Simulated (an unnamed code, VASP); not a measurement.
## HfO2 in two plane-wave programs

One calculation is typed for both programs; each brings its own data sets. How far apart do they land? The cell is taken from a series of runs on this material, whose earlier steps may have relaxed, scaled, displaced or heated it; both programs get it as it stands.

Main program and level: unnamed code; plane waves, with VASP 6.6.1 beside it; LDA.

## 1. Set-up

Symmetry: Fm-3m, No. 225, cubic system. Conventional cell: a = 5.115 Å, b = 5.115 Å, c = 5.115 Å, α = 90.00°, β = 90.00°, γ = 90.00°. Nearest to Hf lie 8 O at 2.21 Å. Nearest to O lie 4 Hf at 2.21 Å. Farther neighbours and most contacts between anions are not listed.

Structure file:

```cif
data_structure
_symmetry_space_group_name_H-M 'Fm-3m'
_symmetry_Int_Tables_number 225
_cell_length_a 5.1150
_cell_length_b 5.1150
_cell_length_c 5.1150
_cell_angle_alpha 90.000
_cell_angle_beta 90.000
_cell_angle_gamma 90.000
_cell_volume 133.82
loop_
_atom_site_label
_atom_site_type_symbol
_atom_site_symmetry_multiplicity
_atom_site_Wyckoff_symbol
_atom_site_fract_x
_atom_site_fract_y
_atom_site_fract_z
_atom_site_occupancy
Hf1 Hf 4 a 0.00000 0.00000 0.00000 1
O1 O 8 c 0.25000 0.75000 0.75000 1
```

## 2. VASP: dielectric response, LDA

The response to a field tests empty states and converges slowly with the mesh.

Lines of VASP's logs that name or quote its potential files are left out.

Contents of INCAR:

```
SYSTEM = HfO2
PREC = Accurate
ENCUT = 520
EDIFF = 1E-08
NELM = 120
ISMEAR = 0
SIGMA = 0.01
LREAL = .FALSE.
ALGO = Normal
GGA = CA
NBANDS = 17
LASPH = .TRUE.
LORBIT = 11
LWAVE = .FALSE.
LCHARG = .FALSE.
ISIF = 2
LEPSILON = .TRUE.
GGA_COMPAT = .FALSE.
```

Contents of POSCAR:

```
HfO2
1.0
    0.0000000000      2.5575000000      2.5575000000
    2.5575000000      0.0000000000      2.5575000000
    2.5575000000      2.5575000000      0.0000000000
Hf O
1 2
Direct
    0.0000000000      0.0000000000      0.0000000000
    0.2500000000      0.2500000000      0.2500000000
    0.7500000000      0.7500000000      0.7500000000
```

Contents of KPOINTS:

```
Automatic mesh
0
Gamma
8 8 8
0 0 0
```

PAW data sets: Hf_pv and O (LDA family, release 64).

Command:

```sh
> mpirun -np 1 vasp_std
```

Numbers of over 12 decimals in the logs are rounded to 6 here.

Output:

```text
[banner, memory and clock lines left out]
running    1 mpi-ranks, on    1 nodes
 distrk:  each k-point on    1 cores,    1 groups
 distr:  one band on    1 cores,    1 groups

 POSCAR found type information on POSCAR HfO
 POSCAR found :  2 types and       3 ions
 LDA part: xc-table for (Slater(with rela. corr.)+CA(PZ))
 , standard interpolation
 POSCAR, INCAR and KPOINTS ok, starting setup
 FFT: planning ... GRIDC
 FFT: planning ... GRID_SOFT
 FFT: planning ... GRID
 WAVECAR not read
 entering main loop
       N       E                     dE             d eps       ncg     rms          rms(c)
DAV:   1     0.880097913880E+02    0.88010E+02   -0.12542E+04   986   0.127E+03
DAV:   2    -0.350503950807E+02   -0.12306E+03   -0.11814E+03  1301   0.294E+02
DAV:   3    -0.385944664782E+02   -0.35441E+01   -0.35352E+01  1144   0.454E+01
DAV:   4    -0.386145291266E+02   -0.20063E-01   -0.20058E-01  1337   0.376E+00
DAV:   5    -0.386146591455E+02   -0.13002E-03   -0.13002E-03  1141   0.277E-01    0.468E+01
DAV:   6    -0.331712274238E+02    0.54434E+01   -0.23397E+01  1027   0.334E+01    0.415E+01
DAV:   7    -0.329922633745E+02    0.17896E+00   -0.84525E-01  1110   0.747E+00    0.290E+01
DAV:   8    -0.329350274491E+02    0.57236E-01   -0.35148E-01  1012   0.530E+00    0.884E+00
DAV:   9    -0.329107863848E+02    0.24241E-01   -0.64605E-02  1011   0.221E+00    0.245E+00
DAV:  10    -0.329104822373E+02    0.30415E-03   -0.26848E-03  1228   0.389E-01    0.750E-02
DAV:  11    -0.329104636017E+02    0.18636E-04   -0.14486E-04  1101   0.940E-02    0.730E-02
DAV:  12    -0.329104646747E+02   -0.10730E-05   -0.95710E-06  1282   0.234E-02    0.304E-02
DAV:  13    -0.329104646933E+02   -0.18601E-07   -0.22622E-07  1209   0.432E-03    0.493E-03
DAV:  14    -0.329104646971E+02   -0.37803E-08   -0.97169E-09   953   0.961E-04
   1 F= -.32910465E+02 E0= -.32910465E+02  d E =-.111457E-50
 Linear response reoptimize wavefunctions to high precision
DAV:   1    -0.329104646977E+02   -0.60140E-09   -0.72292E-10   754   0.238E-04
DAV:   2    -0.329104646977E+02    0.90949E-12   -0.10289E-10   550   0.776E-05
 Linear response G [H, r] |phi>, progress :
  Direction:   1
       N       E                     dE             d eps       ncg     rms
RMM:   1    -0.913766870862E+02   -0.91377E+02    0.70318E+02  1437   0.188E+02
RMM:   2    -0.899512684231E+02    0.14254E+01   -0.20653E+01  1594   0.300E+01
RMM:   3    -0.899959133840E+02   -0.44645E-01   -0.10334E+00  1975   0.414E+00
RMM:   4    -0.900041147851E+02   -0.82014E-02   -0.72949E-02  2037   0.925E-01
RMM:   5    -0.900049704251E+02   -0.85564E-03   -0.42231E-03  2063   0.202E-01
RMM:   6    -0.900050229142E+02   -0.52489E-04   -0.48748E-04  2047   0.516E-02
RMM:   7    -0.900050262003E+02   -0.32861E-05   -0.16650E-04  2050   0.153E-02
RMM:   8    -0.900050271997E+02   -0.99935E-06    0.20007E-04  1918   0.602E-03
RMM:   9    -0.900050275926E+02   -0.39294E-06    0.27582E-04  1783   0.363E-03
RMM:  10    -0.900050266763E+02    0.91627E-06   -0.11931E-05  1710   0.302E-03
RMM:  11    -0.900050269737E+02   -0.29737E-06   -0.23210E-04  1526   0.288E-03
RMM:  12    -0.900050269463E+02    0.27353E-07   -0.13370E-04  1388   0.284E-03
RMM:  13    -0.900050269832E+02   -0.36880E-07   -0.28526E-04  1309   0.277E-03
 Linear response G [H, r] |phi>, progress :
  Direction:   2
       N       E                     dE             d eps       ncg     rms
RMM:   1    -0.877962463175E+02   -0.87796E+02    0.75043E+02  1446   0.187E+02
RMM:   2    -0.864034537963E+02    0.13928E+01   -0.20398E+01  1612   0.300E+01
RMM:   3    -0.864338120499E+02   -0.30358E-01   -0.87172E-01  1986   0.405E+00
RMM:   4    -0.864412896954E+02   -0.74776E-02   -0.53498E-02  2038   0.886E-01
RMM:   5    -0.864419857631E+02   -0.69607E-03   -0.43003E-03  2045   0.202E-01
RMM:   6    -0.864420381943E+02   -0.52431E-04   -0.50835E-04  2041   0.543E-02
RMM:   7    -0.864420441974E+02   -0.60030E-05   -0.14448E-04  2052   0.151E-02
RMM:   8    -0.864420443198E+02   -0.12247E-06    0.27574E-04  1895   0.585E-03
RMM:   9    -0.864420463130E+02   -0.19931E-05    0.50275E-04  1760   0.363E-03
RMM:  10    -0.864420418006E+02    0.45124E-05    0.26692E-05  1694   0.302E-03
RMM:  11    -0.864420465298E+02   -0.47292E-05   -0.28475E-06  1529   0.285E-03
RMM:  12    -0.864420414835E+02    0.50463E-05    0.56695E-05  1401   0.282E-03
RMM:  13    -0.864420429761E+02   -0.14926E-05    0.20535E-05  1332   0.276E-03
 Linear response G [H, r] |phi>, progress :
  Direction:   3
       N       E                     dE             d eps       ncg     rms
 LRF_COMMUTATOR internal error: the vector H(1)-e(1) S(1) |phi(0)> is not orthog
 onal to |phi(0)> (-1.139347978990277E-004,-1.361410983946598E-014)
RMM:   1    -0.882562080293E+02   -0.88256E+02    0.58803E+02  1486   0.179E+02
 LRF_COMMUTATOR internal error: the vector H(1)-e(1) S(1) |phi(0)> is not orthog
 onal to |phi(0)> (-1.139347978990277E-004,-1.361410983946598E-014)
RMM:   2    -0.909500366621E+02   -0.26938E+01   -0.14136E+01  1562   0.252E+01
 LRF_COMMUTATOR internal error: the vector H(1)-e(1) S(1) |phi(0)> is not orthog
 onal to |phi(0)> (-1.139347978990277E-004,-1.361410983946598E-014)
RMM:   3    -0.909777339088E+02   -0.27697E-01   -0.79765E-01  1929   0.365E+00
RMM:   4    -0.909787804069E+02   -0.10465E-02   -0.48799E-02  1955   0.752E-01
[...]
Linear response to external field (no local field effect), progress :
  Direction:   2
       N       E                     dE             d eps       ncg     rms          rms(c)
RMM:   1    -0.379066530504E+00   -0.37907E+00   -0.15870E+00  2101   0.384E+00
RMM:   2    -0.386254391669E+00   -0.71879E-02   -0.10835E-02  1596   0.659E-01
RMM:   3    -0.386468265102E+00   -0.21387E-03   -0.54898E-04  1643   0.734E-02
RMM:   4    -0.386486978428E+00   -0.18713E-04   -0.22488E-05  1776   0.141E-02
RMM:   5    -0.386487923725E+00   -0.94530E-06   -0.27192E-06  1715   0.313E-03
RMM:   6    -0.386488051803E+00   -0.12808E-06   -0.39691E-07  1580   0.833E-04
RMM:   7    -0.386488059787E+00   -0.79842E-08   -0.26381E-07  1291   0.332E-04
RMM:   8    -0.386488062572E+00   -0.27844E-08   -0.25736E-07  1177   0.192E-04
RMM:   9    -0.386488063063E+00   -0.49145E-09   -0.25743E-07  1136   0.159E-04
RMM:  10    -0.386488064957E+00   -0.18941E-08   -0.41743E-07  1067   0.149E-04
RMM:  11    -0.386488062325E+00    0.26326E-08   -0.36242E-07   930   0.147E-04
RMM:  12    -0.386488062472E+00   -0.14757E-09   -0.43034E-07   806   0.147E-04
 change of polarisation eV/A/(eV/A) component  2 :     0.012     0.773     0.013
 dielectric tensor                  component  2 :     0.065     5.181     0.070
 Linear response to external field (no local field effect), progress :
  Direction:   3
       N       E                     dE             d eps       ncg     rms          rms(c)
RMM:   1    -0.444881632039E+00   -0.44488E+00   -0.19821E+00  1964   0.403E+00
RMM:   2    -0.451623244923E+00   -0.67416E-02   -0.14851E-02  1599   0.704E-01
RMM:   3    -0.451846717245E+00   -0.22347E-03   -0.49105E-04  1624   0.728E-02
RMM:   4    -0.451862855000E+00   -0.16138E-04   -0.23697E-05  1709   0.144E-02
RMM:   5    -0.451863870803E+00   -0.10158E-05   -0.26852E-06  1659   0.322E-03
RMM:   6    -0.451864002509E+00   -0.13171E-06   -0.18485E-07  1520   0.808E-04
RMM:   7    -0.451864011262E+00   -0.87533E-08   -0.43725E-08  1223   0.268E-04
 change of polarisation eV/A/(eV/A) component  3 :    -0.015     0.013     0.904
 dielectric tensor                  component  3 :    -0.078     0.070     5.888
 Linear response to external field, progress :
  Direction:   1
       N       E                     dE             d eps       ncg     rms          rms(c)
RMM:   1    -0.417560876268E+00   -0.41756E+00   -0.18088E+00  4136   0.394E+00
RMM:   2    -0.424984623356E+00   -0.74237E-02   -0.12864E-02  3241   0.679E-01    0.157E+00
RMM:   3    -0.414420599843E+00    0.10564E-01   -0.71881E-03  3082   0.617E-01    0.831E-01
RMM:   4    -0.421963295266E+00   -0.75427E-02   -0.87893E-03  3257   0.680E-01    0.150E-01
RMM:   5    -0.423673298178E+00   -0.17100E-02   -0.26109E-04  3342   0.115E-01    0.721E-02
RMM:   6    -0.424650175984E+00   -0.97688E-03   -0.19036E-05  3512   0.297E-02    0.279E-02
RMM:   7    -0.424745110823E+00   -0.94935E-04   -0.17300E-06  3571   0.785E-03    0.546E-03
RMM:   8    -0.424756854573E+00   -0.11744E-04   -0.32903E-07  3726   0.184E-03    0.704E-04
RMM:   9    -0.424757368467E+00   -0.51389E-06   -0.26232E-07  3617   0.597E-04    0.299E-04
RMM:  10    -0.424758489453E+00   -0.11210E-05   -0.33294E-07  3403   0.222E-04    0.148E-04
RMM:  11    -0.424758801090E+00   -0.31164E-06   -0.22189E-07  2246   0.134E-04    0.164E-05
RMM:  12    -0.424758752855E+00    0.48235E-07   -0.25140E-07  1708   0.126E-04    0.961E-06
 change of polarisation eV/A/(eV/A) component  1 :     0.812     0.012    -0.002
 dielectric tensor                  component  1 :     5.391     0.064    -0.012
 Linear response to external field, progress :
  Direction:   2
       N       E                     dE             d eps       ncg     rms          rms(c)
RMM:   1    -0.417486436035E+00   -0.41749E+00   -0.18081E+00  4140   0.395E+00
RMM:   2    -0.424986804604E+00   -0.75004E-02   -0.12895E-02  3246   0.681E-01    0.157E+00
RMM:   3    -0.414421185854E+00    0.10566E-01   -0.71853E-03  3081   0.617E-01    0.831E-01
RMM:   4    -0.421956862340E+00   -0.75357E-02   -0.87935E-03  3260   0.680E-01    0.151E-01
RMM:   5    -0.423677752172E+00   -0.17209E-02   -0.26237E-04  3335   0.115E-01    0.720E-02
RMM:   6    -0.424647395128E+00   -0.96964E-03   -0.18799E-05  3514   0.296E-02    0.282E-02
RMM:   7    -0.424742245068E+00   -0.94850E-04   -0.16707E-06  3569   0.786E-03    0.550E-03
RMM:   8    -0.424754163701E+00   -0.11919E-04   -0.25635E-07  3731   0.185E-03    0.723E-04
RMM:   9    -0.424754606394E+00   -0.44269E-06   -0.17341E-07  3605   0.589E-04    0.314E-04
RMM:  10    -0.424755763132E+00   -0.11567E-05   -0.14967E-07  3424   0.219E-04    0.147E-04
RMM:  11    -0.424756048820E+00   -0.28569E-06   -0.13828E-07  2185   0.130E-04    0.163E-05
RMM:  12    -0.424755991269E+00    0.57550E-07   -0.17832E-07  1713   0.123E-04    0.944E-06
 change of polarisation eV/A/(eV/A) component  2 :     0.009     0.812    -0.005
 dielectric tensor                  component  2 :     0.051     5.391    -0.028
 Linear response to external field, progress :
  Direction:   3
       N       E                     dE             d eps       ncg     rms          rms(c)
RMM:   1    -0.417484548384E+00   -0.41748E+00   -0.18081E+00  4131   0.394E+00
RMM:   2    -0.424985475367E+00   -0.75009E-02   -0.12955E-02  3246   0.682E-01    0.157E+00
RMM:   3    -0.414421008411E+00    0.10564E-01   -0.71871E-03  3081   0.617E-01    0.831E-01
RMM:   4    -0.421957096739E+00   -0.75361E-02   -0.87872E-03  3248   0.679E-01    0.150E-01
RMM:   5    -0.423676558887E+00   -0.17195E-02   -0.26248E-04  3332   0.115E-01    0.721E-02
RMM:   6    -0.424647461293E+00   -0.97090E-03   -0.18847E-05  3510   0.296E-02    0.281E-02
RMM:   7    -0.424742229568E+00   -0.94768E-04   -0.16733E-06  3564   0.786E-03    0.549E-03
RMM:   8    -0.424754126824E+00   -0.11897E-04   -0.25752E-07  3720   0.185E-03    0.722E-04
RMM:   9    -0.424754594460E+00   -0.46764E-06   -0.16466E-07  3600   0.588E-04    0.312E-04
RMM:  10    -0.424755754178E+00   -0.11597E-05   -0.14540E-07  3424   0.219E-04    0.144E-04
RMM:  11    -0.424756033618E+00   -0.27944E-06   -0.10873E-07  2184   0.130E-04    0.164E-05
RMM:  12    -0.424755978972E+00    0.54647E-07   -0.22589E-07  1715   0.123E-04    0.102E-05
RMM:  13    -0.424755941373E+00    0.37598E-07   -0.17530E-07  1533   0.122E-04    0.816E-07
 change of polarisation eV/A/(eV/A) component  3 :     0.001     0.007     0.812
 dielectric tensor                  component  3 :     0.003     0.039     5.391
 Born effective charges drift removed
```

Parts of OUTCAR (step 2):

```text
ion  position               nearest neighbor table
   1  0.000  0.000  0.000-   3 2.21   3 2.21   3 2.21   2 2.21   3 2.21   2 2.21   2 2.21   2 2.21

  LATTYP: Found a face centered cubic cell.
 ALAT       =     5.1150000000

 Subroutine GETGRP returns: Found 48 space group operations
 (whereof 48 operations were pure point group operations)

The static configuration has the point symmetry O_h .

 Found     29 irreducible k-points:

   k-points           NKPTS =     29   k-points in BZ     NKDIM =     29   number of bands    NBANDS=     17

   dimension x,y,z NGX =    28 NGY =   28 NGZ =   28
   dimension x,y,z NGXF=    56 NGYF=   56 NGZF=   56

   ENCUT  =  520.0 eV  38.22 Ry    6.18 a.u.   6.72  6.72  6.72*2*pi/ulx,y,z

   NELECT =      22.0000    total number of electrons

 k-points in reciprocal lattice and weights: Automatic mesh
   0.00000000  0.00000000  0.00000000       0.002
   0.12500000  0.00000000  0.00000000       0.016
   0.25000000  0.00000000  0.00000000       0.016
   0.37500000  0.00000000  0.00000000       0.016
   0.50000000  0.00000000  0.00000000       0.008
   0.12500000  0.12500000  0.00000000       0.012
   0.25000000  0.12500000  0.00000000       0.047
   0.37500000  0.12500000  0.00000000       0.047
   0.50000000  0.12500000  0.00000000       0.047
[...]
-0.37500000  0.50000000  0.12500000       0.023
  -0.25000000  0.50000000  0.25000000       0.012

 average (electrostatic) potential at core
       1 -38.0961       2 -70.8642       3 -70.8642

  Total       -4.0317263     -4.0317263     -4.0317263      0.0000000      0.0000000      0.0000000
  in kB     -193.0744028   -193.0744028   -193.0744028      0.0000000      0.0000000      0.0000000
  external PRESSURE =    -193.0744028 kB  Pullay stress =       0.0000000 kB

  energy-cutoff  :      520.00
  volume of cell :       33.46
      direct lattice vectors                 reciprocal lattice vectors
     0.000000000  2.557500000  2.557500000    -0.195503421  0.195503421  0.195503421
     2.557500000  0.000000000  2.557500000     0.195503421 -0.195503421  0.195503421
     2.557500000  2.557500000  0.000000000     0.195503421  0.195503421 -0.195503421

 POSITION                                       TOTAL-FORCE (eV/Angst)
 -----------------------------------------------------------------------------------
      0.00000      0.00000      0.00000         0.000000     -0.000000     -0.000000
      1.27875      1.27875      1.27875         0.000000      0.000000     -0.000000
      3.83625      3.83625      3.83625        -0.000000     -0.000000      0.000000
 -----------------------------------------------------------------------------------
    total drift:                                0.000000      0.000000      0.000000

 MACROSCOPIC STATIC DIELECTRIC TENSOR (including local field effects in DFT)
 ------------------------------------------------------
           5.391496     0.000000     0.000000
          -0.000000     5.391496     0.000000
           0.000000    -0.000000     5.391496
 ------------------------------------------------------

 PIEZOELECTRIC TENSOR (including local field effects)  for field in x, y, z        (C/m^2)
          XX          YY          ZZ          XY          YZ          ZX
  --------------------------------------------------------------------------------
  x     0.00000     0.00000     0.00000     0.00000     0.00000     0.00000
  y     0.00000     0.00000     0.00000     0.00000     0.00000     0.00000
  z     0.00000     0.00000     0.00000     0.00000     0.00000     0.00000

 BORN EFFECTIVE CHARGES (including local field effects) (in |e|, cummulative output)
 ---------------------------------------------------------------------------------
 ion    1
    1     5.52874     0.00000     0.00000
    2     0.00000     5.52874     0.00000
    3     0.00000     0.00000     5.52874
 ion    2
    1    -2.76437     0.00000     0.00000
    2     0.00000    -2.76437     0.00000
    3     0.00000     0.00000    -2.76437
 ion    3
    1    -2.76437     0.00000     0.00000
    2     0.00000    -2.76437     0.00000
    3     0.00000     0.00000    -2.76437
```

[end of part 1 of 2]

[Lines on the potential files, build, host, timing and source positions are cut from VASP's logs without a mark.]

[Logs are printed without paths, hosts, clocks, repeated set-up lines and the standing remarks that a program may print on its own settings, such as how far it seeks lower states.]

[Hosts, paths, dates, database ids (printed as entryN), source tags and the programs' standing remarks are cut or masked in the printed files.]

[VASP runs that did not converge can be left out without a line of their own.]
